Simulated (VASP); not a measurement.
# LaBi2ClO4 (P4/mmm) in VASP: single point with PBEsol

Aim: the single point of LaBi2ClO4 with PBEsol.

Program: VASP 6.6.1. These are calculated values, not measurements. Logs are shortened: lines on timing, memory, paths and dates and some standing lists are left out, and cuts for length are marked.

### Step 1. The structure

It takes space group P4/mmm (No. 123, tetragonal). The conventional cell has a = 3.989 Å, b = 3.989 Å, c = 9.333 Å, α = 90.00°, β = 90.00°, γ = 90.00°. La (site symmetry 4/mmm) has 8 O at 2.50 Å as nearest neighbours. Around Bi (site symmetry 4mm) lie 4 O at 2.27 Å. Cl (site symmetry 4/mmm) has 8 Bi at 3.50 Å and 8 O at 3.73 Å and 4 Cl at 3.99 Å as nearest neighbours. O (site symmetry 2mm) is surrounded by 2 Bi at 2.27 Å and 2 La at 2.50 Å.

The cell is a database's computed one.

### Step 2. Single point, PBEsol

Input file INCAR:

```
SYSTEM = LaBi2ClO4
PREC = Accurate
ENCUT = 520
EDIFF = 1E-7
ISMEAR = 0
SIGMA = 0.01
LREAL = .False.
LASPH = .True.
NELM = 80
ALGO = Normal
ISIF = 2
LWAVE = .False.
LCHARG = .False.
GGA = PS
NBANDS = 46
```

Input file KPOINTS:

```
Automatic mesh
0
Gamma
  5 5 2
  0 0 0
```

Input file POSCAR:

```
LaBi2ClO4
1.0
    3.9888970000      0.0000000000      0.0000000000
    0.0000000000      3.9888970000      0.0000000000
    0.0000000000      0.0000000000      9.3331850000
La Bi Cl O
1 2 1 4
Direct
    0.0000000000      0.0000000000      0.0000000000
    0.5000000000      0.5000000000      0.2783770000
    0.5000000000      0.5000000000      0.7216230000
    0.0000000000      0.0000000000      0.5000000000
    0.0000000000      0.5000000000      0.1616560000
    0.0000000000      0.5000000000      0.8383440000
    0.5000000000      0.0000000000      0.1616560000
    0.5000000000      0.0000000000      0.8383440000
```

Potentials or basis: VASP PAW PBE potentials, release 64 (La, Bi_d, Cl, O).

Launch:

```bash
$ cat potpaw_PBE.64/La/POTCAR potpaw_PBE.64/Bi_d/POTCAR potpaw_PBE.64/Cl/POTCAR potpaw_PBE.64/O/POTCAR > POTCAR
$ mpirun -np 1 vasp_std > vasp.out
```

OUTCAR:

```text
SYSTEM = LaBi2ClO4
   PREC = Accurate
   ENCUT = 520
   EDIFF = 1E-7
   ISMEAR = 0
   LREAL = .False.
   LASPH = .True.
   NELM = 80
   ISIF = 2
   GGA = PS

 ion  position               nearest neighbor table
   1  0.000  0.000  0.000-   5 2.50   6 2.50   7 2.50   8 2.50   5 2.50   6 2.50   7 2.50   8 2.50

   2  0.500  0.500  0.278-   5 2.27   7 2.27   7 2.27   5 2.27
   3  0.500  0.500  0.722-   6 2.27   8 2.27   8 2.27   6 2.27
   4  0.000  0.000  0.500-
   5  0.000  0.500  0.162-   2 2.27   2 2.27   1 2.50   1 2.50
   6  0.000  0.500  0.838-   3 2.27   3 2.27   1 2.50   1 2.50
   7  0.500  0.000  0.162-   2 2.27   2 2.27   1 2.50   1 2.50
   8  0.500  0.000  0.838-   3 2.27   3 2.27   1 2.50   1 2.50

  LATTYP: Found a simple tetragonal cell.
 ALAT       =     3.9888970000
 C/A-ratio  =     2.3397909247

  Lattice vectors:

 A1 = (   3.9888970000,   0.0000000000,   0.0000000000)
 A2 = (   0.0000000000,   3.9888970000,   0.0000000000)
 A3 = (   0.0000000000,   0.0000000000,   9.3331850000)

Analysis of symmetry for initial positions (statically):
=====================================================================
 Subroutine PRICEL returns:
 Original cell was already a primitive cell.

 Routine SETGRP: Setting up the symmetry group for a
 simple tetragonal supercell.

 Subroutine GETGRP returns: Found 16 space group operations
 (whereof 16 operations were pure point group operations)
 out of a pool of 16 trial point group operations.

The static configuration has the point symmetry D_4h.

Analysis of symmetry for dynamics (positions and initial velocities):
=====================================================================
 Subroutine PRICEL returns:
 Original cell was already a primitive cell.

 Routine SETGRP: Setting up the symmetry group for a
 simple tetragonal supercell.

 Subroutine GETGRP returns: Found 16 space group operations
 (whereof 16 operations were pure point group operations)
 out of a pool of 16 trial point group operations.

The dynamic configuration has the point symmetry D_4h.

 Subroutine INISYM returns: Found 16 space group operations
 (whereof 16 operations are pure point group operations),
 and found     1 'primitive' translations

----------------------------------------------------------------------------------------

[... 95 lines left out ...]
   IBRION =     -1    ionic relax: 0-MD 1-quasi-New 2-CG
   NFREE  =      0    steps in history (QN), initial steepest desc. (CG)
   ISIF   =      2    stress and relaxation
   ISYM   =      2    0-nonsym 1-usesym 2-fastsym
   POTIM  = 0.5000    time-step for ionic-motion
   TEBEG  =    0.0;   TEEND  =   0.0 temperature during run
   PSTRESS=    0.0 pullay stress
   NELECT =      72.0000    total number of electrons
   NUPDOWN=      -1.0000    fix difference up-down
   EMIN   =  10.00;   EMAX   =-10.00  energy-range for DOS
   EFERMI =   0.00;   METHOD = LEGACY
   ISMEAR =     0;   SIGMA  =   0.01  broadening in eV -4-tet -1-fermi 0-gaus
   EFERMI_NEDOS =   21; number of points for ismear=-14 and -15
   IALGO  =     38    algorithm
   IMIX   =      4    mixing-type and parameters
     AMIX     =   0.40;   BMIX     =  1.00
     AMIX_MAG =   1.60;   BMIX_MAG =  1.00
  volume/ion in A,a.u.               =      18.56       125.27
  Fermi-wavevector in a.u.,A,eV,Ry     =   1.286097  2.430371 22.504665  1.654046
  Thomas-Fermi vector in A             =   2.418192
   LORBIT       =      0    0 simple, 1 ext, 2 COOP (PROOUT), +10 PAW based schemes
   GGA     = PS    functional components
   LHFCALC =     F    Hartree Fock is set to
   AEXX    =    0.0000 exact exchange contribution
   IVDW    =     0    specifies the selected vdW correction
   LEPSILON=     F    determine dielectric tensor
   LRPA    =     F    only Hartree local field effects (RPA)
 non-spin polarized calculation
 Gauss-broadening in eV      SIGMA  =   0.01
  energy-cutoff  :      520.00
  volume of cell :      148.50
 maximum number of plane-waves:      4042
 NGX is ok and might be reduce to    30
   NGX = 15   NGY = 15   NGZ = 35

 number of electron      72.0000010 magnetization

 Free energy of the ion-electron system (eV)
  ---------------------------------------------------
  ext. energy  EPLUGINS =         0.00000000
  ---------------------------------------------------
  free energy    TOTEN  =       -53.02712424 eV

  energy without entropy =      -53.02712424  energy(sigma->0) =      -53.02712424

 E-fermi :   4.5189     XC(G=0): -10.2020

 val. band max:        4.3879572036   @ k =   0.4000   0.0000   0.5000
 cond. band min:       5.6469290390   @ k =   0.0000   0.0000   0.0000
 fundamental gap:      1.2589718354
 Fermi energy:         4.5189039060

 k-point     1 :       0.0000    0.0000    0.0000
  band No.  band energies     occupation
      1     -25.0102      2.00000
      2     -17.4288      2.00000
      3     -17.4269      2.00000
      4     -17.3535      2.00000
      5     -17.3423      2.00000
      6     -17.3244      2.00000
[... 577 lines left out ...]
     45      10.0496      0.00000
     46      10.1455      0.00000

------------------------ aborting loop because EDIFF is reached ----------------------------------------

  FORCE on cell =-STRESS in cart. coord.  units (eV):
  Direction    XX          YY          ZZ          XY          YZ          ZX
  --------------------------------------------------------------------------------------
  -------------------------------------------------------------------------------------
  Total       -3.9424434     -3.9424434     -3.6218190      0.0000000      0.0000000      0.0000000
  in kB      -42.5344211    -42.5344211    -39.0752536      0.0000000      0.0000000      0.0000000
  external PRESSURE =     -41.3813653 kB  Pullay stress =       0.0000000 kB

 VOLUME and BASIS-vectors are now :
 -----------------------------------------------------------------------------
  energy-cutoff  :      520.00
  volume of cell :      148.50
      direct lattice vectors                 reciprocal lattice vectors
     3.988897000  0.000000000  0.000000000     0.250695869  0.000000000  0.000000000
     0.000000000  3.988897000  0.000000000     0.000000000  0.250695869  0.000000000
     0.000000000  0.000000000  9.333185000     0.000000000  0.000000000  0.107144560

 POSITION                                       TOTAL-FORCE (eV/Angst)
 -----------------------------------------------------------------------------------
      0.00000      0.00000      0.00000         0.000000     -0.000000      0.000000
      1.99445      1.99445      2.59814        -0.000000      0.000000     -0.284130
      1.99445      1.99445      6.73504        -0.000000      0.000000      0.284130
      0.00000      0.00000      4.66659         0.000000     -0.000000      0.000000
      0.00000      1.99445      1.50877         0.000000     -0.000000      0.093042
      0.00000      1.99445      7.82442         0.000000     -0.000000     -0.093042
      1.99445      0.00000      1.50877         0.000000     -0.000000      0.093042
      1.99445      0.00000      7.82442         0.000000     -0.000000     -0.093042
 -----------------------------------------------------------------------------------
    total drift:                                0.000000      0.000000     -0.000000

  FREE ENERGIE OF THE ION-ELECTRON SYSTEM (eV)
  ---------------------------------------------------
  free  energy   TOTEN  =       -53.0271242441 eV

  energy  without entropy=      -53.0271242441  energy(sigma->0) =      -53.02712424
```

OSZICAR:

```text
N       E                     dE             d eps       ncg     rms          rms(c)
DAV:   1     0.920902889480E+03    0.92090E+03   -0.33052E+04  1166   0.214E+03
DAV:   2     0.147638798231E+03   -0.77326E+03   -0.71548E+03  1186   0.519E+02
DAV:   3    -0.445926572102E+02   -0.19223E+03   -0.18014E+03  1478   0.241E+02
[... 11 lines left out ...]
DAV:  15    -0.530271216074E+02   -0.13528E-04   -0.47429E-05  2006   0.322E-02    0.157E-02
DAV:  16    -0.530271226357E+02   -0.10283E-05   -0.16255E-05  2044   0.270E-02    0.877E-03
DAV:  17    -0.530271239665E+02   -0.13307E-05   -0.27709E-05  1692   0.225E-02    0.327E-03
DAV:  18    -0.530271241544E+02   -0.18791E-06   -0.36487E-06  2064   0.110E-02    0.152E-03
DAV:  19    -0.530271242441E+02   -0.89693E-07   -0.96875E-07  1734   0.479E-03
   1 F= -.53027124E+02 E0= -.53027124E+02  d E =-.153416E-77
```

stdout:

```text
POSCAR found type information on POSCAR LaBiClO
 POSCAR found :  4 types and       8 ions
 scaLAPACK will be used
 -----------------------------------------------------------------------------
|                                                                             |
|                                                                             |
|     You enforced a specific xc type in the INCAR file but a different       |
|     I HOPE YOU KNOW WHAT YOU ARE DOING!                                     |
|                                                                             |
 -----------------------------------------------------------------------------

 LDA part: xc-table for (Slater+PW92), standard interpolation
 POSCAR, INCAR and KPOINTS ok, starting setup
 FFT: planning ... GRIDC
 FFT: planning ... GRID_SOFT
 FFT: planning ... GRID
 WAVECAR not read
 entering main loop
```

Wall time 5.7 min (1 thread of AMD EPYC 7R13, shared host); peak memory 0.26 GiB.

What came out:

- Free energy: -53.0271 eV
- Pressure: -4.1 GPa
- Largest force: 0.284 eV/Å
- Band gap on the k mesh: 1.26 eV, indirect (least direct gap 1.58 eV)

Forces in eV/Å, atoms in the order of the input:
```
La   0.000  0.000  0.000
Bi   0.000  0.000 -0.284
Bi   0.000  0.000  0.284
Cl   0.000  0.000  0.000
O    0.000  0.000  0.093
O    0.000  0.000 -0.093
O    0.000  0.000  0.093
O    0.000  0.000 -0.093
```

Caveat: the PAW data sets were made with another functional, which shifts forces and pressure a little; spin-orbit coupling is left out, which as a rule narrows the gap of such compounds by several tenths of an eV; an odd mesh through Γ misses points on the zone boundary, where band edges often lie.
